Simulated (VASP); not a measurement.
# BaFe2S3 (Cmcm) in VASP: single point with r2SCAN

Aim: the single point of BaFe2S3 with r2SCAN.

All numbers are computed with VASP 6.6.1; they aren't measurements. Logs are shortened: lines on timing, memory, paths and dates and some standing lists are left out, and cuts for length are marked.

### Step 1. The cell of the first run

The structure is orthorhombic, space group Cmcm (No. 63). Conventional cell: a = 8.880 Å, b = 11.295 Å, c = 5.253 Å, α = 90.00°, β = 90.00°, γ = 90.00°. Within 4.3 Å of Ba (site symmetry m2m) lie 10 S at 3.29 to 3.92 Å and 8 Fe at 3.94 to 4.03 Å. Within 3.0 Å of Fe (site symmetry 2) lie 4 S at 2.26 Å and 3 Fe at 2.63 to 2.76 Å. Within 3.0 Å of S (site symmetry m) lie 2 Fe at 2.26 Å. S (site symmetry m2m) has 4 Fe at 2.26 Å within 3.0 Å.

### Step 2. Single point, r2SCAN, collinear spin, antiferromagnetic start

POSCAR

```
BaFe2S3
1.0
    4.4401671475     -5.6474951038      0.0000000000
    4.4401671475      5.6474951038      0.0000000000
    0.0000000000      0.0000000000      5.2529208773
Ba Fe S
2 4 6
Direct
    0.3139853214      0.6860146786      0.2500000000
    0.6860146786      0.3139853214      0.7500000000
    0.8447842770      0.8447842770      0.0000000000
    0.1552157230      0.1552157230      0.5000000000
    0.1552157235      0.1552157235      0.0000000000
    0.8447842765      0.8447842765      0.5000000000
    0.8277434416      0.5855317263      0.2500000000
    0.1722565584      0.4144682737      0.7500000000
    0.5855317263      0.8277434416      0.7500000000
    0.4144682737      0.1722565584      0.2500000000
    0.8914270024      0.1085729976      0.2500000000
    0.1085729976      0.8914270024      0.7500000000
```

INCAR.step1

```
SYSTEM = BaFe2S3
ALGO = Normal ; EDIFF = 1E-4
ENCUT = 520 ; GGA = PE
ISMEAR = 0 ; ISPIN = 2
KPAR = 4 ; LASPH = .TRUE.
LCHARG = .FALSE. ; LMAXMIX = 4
LREAL = .FALSE. ; LWAVE = .TRUE.
MAGMOM = 0 0 4 4 -4 -4 0 0 0 0 0 0 ; NBANDS = 60
NELM = 150 ; PREC = Accurate
SIGMA = 0.1
```

INCAR.step2

```
SYSTEM = BaFe2S3
ALGO = Normal ; EDIFF = 1E-6
ENCUT = 520 ; ISIF = 2
ISMEAR = 0 ; ISPIN = 2
ISTART = 1 ; KPAR = 4
LASPH = .TRUE. ; LCHARG = .FALSE.
LMAXMIX = 4 ; LMIXTAU = .TRUE.
LORBIT = 11 ; LREAL = .FALSE.
LWAVE = .FALSE. ; MAGMOM = 0 0 4 4 -4 -4 0 0 0 0 0 0
METAGGA = R2SCAN ; NBANDS = 60
NELM = 150 ; PREC = Accurate
SIGMA = 0.1
```

KPOINTS

```
k-points
0
G
  4 4 6
  0 0 0
```

Potentials or basis: VASP PAW PBE potentials, release 64 (Ba_sv, Fe, S).

On the command line:

```sh
$ cat potpaw_PBE.64/Ba_sv/POTCAR potpaw_PBE.64/Fe/POTCAR potpaw_PBE.64/S/POTCAR > POTCAR
$ cp INCAR.step1 INCAR
$ mpirun -np 4 vasp_std > vasp.out
$ cp INCAR.step2 INCAR
$ mpirun -np 4 vasp_std > vasp.out
```

OUTCAR:

```text
SYSTEM = BaFe2S3
   EDIFF = 1E-6
   ENCUT = 520
   ISIF = 2
   ISMEAR = 0
   ISPIN = 2
   ISTART = 1
   LASPH = .TRUE.
   LORBIT = 11
   LREAL = .FALSE.
   METAGGA = R2SCAN
   NELM = 150
   PREC = Accurate

 ion  position               nearest neighbor table
   1  0.314  0.686  0.250-   8 3.29   9 3.29   8 3.29   9 3.29   7 3.40  10 3.40  12 3.50  12 3.50

   2  0.686  0.314  0.750-   7 3.29  10 3.29   7 3.29  10 3.29   9 3.40   8 3.40  11 3.50  11 3.50

   3  0.845  0.845  0.000-   7 2.26   9 2.26  11 2.26  12 2.26   6 2.63   6 2.63   5 2.76
   4  0.155  0.155  0.500-   8 2.26  10 2.26  11 2.26  12 2.26   5 2.63   5 2.63   6 2.76
   5  0.155  0.155  0.000-   8 2.26  10 2.26  11 2.26  12 2.26   4 2.63   4 2.63   3 2.76
   6  0.845  0.845  0.500-   7 2.26   9 2.26  11 2.26  12 2.26   3 2.63   3 2.63   4 2.76
   7  0.828  0.586  0.250-   6 2.26   3 2.26   2 3.29   2 3.29   1 3.40
   8  0.172  0.414  0.750-   5 2.26   4 2.26   1 3.29   1 3.29   2 3.40
   9  0.586  0.828  0.750-   6 2.26   3 2.26   1 3.29   1 3.29   2 3.40
  10  0.414  0.172  0.250-   5 2.26   4 2.26   2 3.29   2 3.29   1 3.40
  11  0.891  0.109  0.250-   3 2.26   4 2.26   5 2.26   6 2.26   2 3.50   2 3.50
  12  0.109  0.891  0.750-   3 2.26   4 2.26   5 2.26   6 2.26   1 3.50   1 3.50

  LATTYP: Found a base centered orthorhombic cell.
 ALAT       =     8.8803342950
 B/A-ratio  =     1.2719104746
 C/A-ratio  =     0.5915228755

  Lattice vectors:

 A1 = (   4.4401671475,  -5.6474951038,   0.0000000000)
 A2 = (   4.4401671475,   5.6474951038,   0.0000000000)
 A3 = (   0.0000000000,   0.0000000000,   5.2529208773)

Analysis of symmetry for initial positions (statically):
=====================================================================
 Subroutine PRICEL returns:
 Original cell was already a primitive cell.

 Routine SETGRP: Setting up the symmetry group for a
 base centered orthorhombic supercell.

 Subroutine GETGRP returns: Found  8 space group operations
 (whereof  4 operations were pure point group operations)
 out of a pool of  8 trial point group operations.

The static configuration has the point symmetry C_2h.
 The point group associated with its full space group is D_2h.

Analysis of symmetry for dynamics (positions and initial velocities):
=====================================================================
 Subroutine PRICEL returns:
 Original cell was already a primitive cell.

 Routine SETGRP: Setting up the symmetry group for a
 base centered orthorhombic supercell.

 Subroutine GETGRP returns: Found  8 space group operations
 (whereof  4 operations were pure point group operations)
 out of a pool of  8 trial point group operations.

The dynamic configuration has the point symmetry C_2h.
 The point group associated with its full space group is D_2h.

Analysis of structural, dynamic, and magnetic symmetry:
=====================================================================
 Subroutine PRICEL returns:
 Original cell was already a primitive cell.

 Routine SETGRP: Setting up the symmetry group for a
 base centered orthorhombic supercell.

 Subroutine GETGRP returns: Found  8 space group operations
 (whereof  4 operations were pure point group operations)
 out of a pool of  8 trial point group operations.

The overall configuration has the point symmetry C_2h.
 The point group associated with its full space group is D_2h.

 Subroutine INISYM returns: Found  8 space group operations
 (whereof  4 operations are pure point group operations),
 and found     1 'primitive' translations

----------------------------------------------------------------------------------------

                                     Primitive cell

  volume of cell :     263.4426

  direct lattice vectors                    reciprocal lattice vectors
     4.440167148 -5.647495104  0.000000000     0.112608373 -0.088534827  0.000000000
     4.440167148  5.647495104  0.000000000     0.112608373  0.088534827  0.000000000
     0.000000000  0.000000000  5.252920877     0.000000000  0.000000000  0.190370277

  length of vectors
     7.183960276  7.183960276  5.252920877     0.143244760  0.143244760  0.190370277

  position of ions in fractional coordinates (direct lattice)
     0.313985321  0.686014679  0.250000000
     0.686014679  0.313985321  0.750000000
     0.844784277  0.844784277  0.000000000
[... 97 lines left out ...]
   LREAL  =      F    real-space projection
   EDIFFG = 0.1E-04   stopping-criterion for IOM
   NSW    =      0    number of steps for IOM
   IBRION =     -1    ionic relax: 0-MD 1-quasi-New 2-CG
   NFREE  =      0    steps in history (QN), initial steepest desc. (CG)
   ISIF   =      2    stress and relaxation
   ISYM   =      2    0-nonsym 1-usesym 2-fastsym
   POTIM  = 0.5000    time-step for ionic-motion
   TEBEG  =    0.0;   TEEND  =   0.0 temperature during run
   PSTRESS=    0.0 pullay stress
   NELECT =      88.0000    total number of electrons
   NUPDOWN=      -1.0000    fix difference up-down
   EMIN   =  10.00;   EMAX   =-10.00  energy-range for DOS
   EFERMI =   0.00;   METHOD = LEGACY
   ISMEAR =     0;   SIGMA  =   0.10  broadening in eV -4-tet -1-fermi 0-gaus
   EFERMI_NEDOS =   21; number of points for ismear=-14 and -15
   IALGO  =     38    algorithm
   IMIX   =      4    mixing-type and parameters
     AMIX     =   0.40;   BMIX     =  1.00
     AMIX_MAG =   1.60;   BMIX_MAG =  1.00
  volume/ion in A,a.u.               =      21.95       148.15
  Fermi-wavevector in a.u.,A,eV,Ry     =   1.135901  2.146541 17.555195  1.290270
  Thomas-Fermi vector in A             =   2.272606
   LORBIT       =     11    0 simple, 1 ext, 2 COOP (PROOUT), +10 PAW based schemes
   METAGGA = R2SCAN    functional components
   LHFCALC =     F    Hartree Fock is set to
   AEXX    =    0.0000 exact exchange contribution
   IVDW    =     0    specifies the selected vdW correction
   LEPSILON=     F    determine dielectric tensor
   LRPA    =     F    only Hartree local field effects (RPA)
 spin polarized calculation
 Gauss-broadening in eV      SIGMA  =   0.10
  energy-cutoff  :      520.00
  volume of cell :      263.44
 maximum number of plane-waves:      7135
 NGX is ok and might be reduce to    54
   NGX = 27   NGY = 27   NGZ = 19

 number of electron      88.0000019 magnetization       0.0000000

 Free energy of the ion-electron system (eV)
  ---------------------------------------------------
  ext. energy  EPLUGINS =         0.00000000
  ---------------------------------------------------
  free energy    TOTEN  =      -172.04160450 eV

  energy without entropy =     -172.04136358  energy(sigma->0) =     -172.04148404

 E-fermi :   4.6396     XC(G=0): -10.1416

 val. band max:        4.4605315295   @ k =   0.5000   0.5000   0.3333
 cond. band min:       4.8274392769   @ k =   0.5000   0.5000   0.0000
 fundamental gap:      0.3669077474
 Fermi energy:         4.6396208358

 spin component 1

 k-point     1 :       0.0000    0.0000    0.0000
  band No.  band energies     occupation
      1     -24.8344      1.00000
      2     -24.8266      1.00000
      3     -11.0867      1.00000
      4     -10.3759      1.00000
      5     -10.0580      1.00000
      6      -9.7424      1.00000
[... 1405 lines left out ...]
     55       8.3287      0.00000
     56       8.3287      0.00000

 [... further k-points ...]

 spin component 2

 k-point     1 :       0.0000    0.0000    0.0000
  band No.  band energies     occupation
      1     -24.8344      1.00000
      2     -24.8266      1.00000
      3     -11.0867      1.00000
      4     -10.3759      1.00000
      5     -10.0580      1.00000
      6      -9.7424      1.00000
[... 1405 lines left out ...]
     55       8.3287      0.00000
     56       8.3287      0.00000

 [... further k-points ...]

 [bands above 56 left out]

------------------------ aborting loop because EDIFF is reached ----------------------------------------

  FORCE on cell =-STRESS in cart. coord.  units (eV):
  Direction    XX          YY          ZZ          XY          YZ          ZX
  --------------------------------------------------------------------------------------
  -------------------------------------------------------------------------------------
  Total        0.3683708      0.1498398      0.6738626      0.0000000      0.0000000      0.0000000
  in kB        2.2403185      0.9112797      4.0982258      0.0000000      0.0000000      0.0000000
  external PRESSURE =       2.4166080 kB  Pullay stress =       0.0000000 kB

 VOLUME and BASIS-vectors are now :
 -----------------------------------------------------------------------------
  energy-cutoff  :      520.00
  volume of cell :      263.44
      direct lattice vectors                 reciprocal lattice vectors
     4.440167148 -5.647495104  0.000000000     0.112608373 -0.088534827  0.000000000
     4.440167148  5.647495104  0.000000000     0.112608373  0.088534827  0.000000000
     0.000000000  0.000000000  5.252920877     0.000000000  0.000000000  0.190370277

 POSITION                                       TOTAL-FORCE (eV/Angst)
 -----------------------------------------------------------------------------------
      4.44017      2.10103      1.31323        -0.000000     -0.008873     -0.000000
      4.44017     -2.10103      3.93969        -0.000000      0.008873     -0.000000
      7.50197      0.00000      0.00000        -0.014781      0.000000     -0.000000
      1.37837      0.00000      2.62646         0.014781      0.000000     -0.000000
      1.37837      0.00000      0.00000         0.014781      0.000000      0.000000
      7.50197      0.00000      2.62646        -0.014781      0.000000      0.000000
      6.27518     -1.36789      1.31323         0.029283      0.038560     -0.000000
      2.60516      1.36789      3.93969        -0.029283     -0.038560     -0.000000
      6.27518      1.36789      3.93969         0.029283     -0.038560     -0.000000
      2.60516     -1.36789      1.31323        -0.029283      0.038560     -0.000000
      4.44017     -4.42116      1.31323        -0.000000     -0.021565      0.000000
      4.44017      4.42116      3.93969        -0.000000      0.021565     -0.000000
 -----------------------------------------------------------------------------------
    total drift:                               -0.000000     -0.000000     -0.000000

  FREE ENERGIE OF THE ION-ELECTRON SYSTEM (eV)
  ---------------------------------------------------
  free  energy   TOTEN  =      -172.0416045007 eV

  energy  without entropy=     -172.0413635756  energy(sigma->0) =     -172.04148404

 total charge

# of ion       s       p       d       tot
------------------------------------------
    1        2.004   5.622   0.201   7.827
    2        2.004   5.622   0.201   7.827
    3        0.411   0.548   6.238   7.197
    4        0.411   0.548   6.238   7.197
    5        0.411   0.548   6.238   7.197
    6        0.411   0.548   6.238   7.197
    7        1.318   2.437   0.000   3.755
    8        1.318   2.437   0.000   3.755
    9        1.318   2.437   0.000   3.755
   10        1.318   2.437   0.000   3.755
   11        1.324   2.412   0.000   3.736
   12        1.324   2.412   0.000   3.736
--------------------------------------------------
tot         13.574  28.006  25.353  66.934

 magnetization (x)

# of ion       s       p       d       tot
------------------------------------------
    1        0.000   0.000   0.000   0.000
    2        0.000   0.000   0.000   0.000
    3        0.030   0.064   2.768   2.862
    4        0.030   0.064   2.768   2.862
    5       -0.030  -0.064  -2.768  -2.862
    6       -0.030  -0.064  -2.768  -2.862
    7        0.000   0.000   0.000   0.000
    8        0.000   0.000   0.000   0.000
    9        0.000   0.000   0.000   0.000
   10        0.000   0.000   0.000   0.000
   11        0.000   0.000   0.000   0.000
   12        0.000   0.000   0.000   0.000
--------------------------------------------------
tot          0.000   0.000  -0.000  -0.000
```

It took 24 min on 4 MPI ranks of Intel Xeon Platinum 8259CL at 2.50GHz (Skylake/Cascade Lake), shared host; peak memory 0.92 GiB.

Results:

| Item | Value |
| --- | --- |
| Free energy | -172.0416 eV |
| Pressure | 0.2 GPa |
| Largest force | 0.048 eV/Å |
| Band gap on the k mesh | 0.37 eV, indirect (least direct gap 0.45 eV) |
| Net moment | 0.00 μB per cell |
| Site moments | Ba +0.00; Fe +2.86, -2.86; S +0.00 μB |
| Valence electrons inside the program's atomic spheres | Ba 7.83; Fe 7.20; S 3.75, 3.74 |

Forces in eV/Å, atoms in the order of the input:
```
Ba   0.000 -0.009  0.000
Ba   0.000  0.009  0.000
Fe  -0.015  0.000  0.000
Fe   0.015  0.000  0.000
Fe   0.015  0.000  0.000
Fe  -0.015  0.000  0.000
S    0.029  0.039  0.000
S   -0.029 -0.039  0.000
S    0.029 -0.039  0.000
S   -0.029  0.039  0.000
S    0.000 -0.022  0.000
S    0.000  0.022  0.000
```

Caveat: the PAW data sets were made with another functional, which shifts forces and pressure a little; spin-orbit coupling is left out, which moves the levels of the heavy elements.
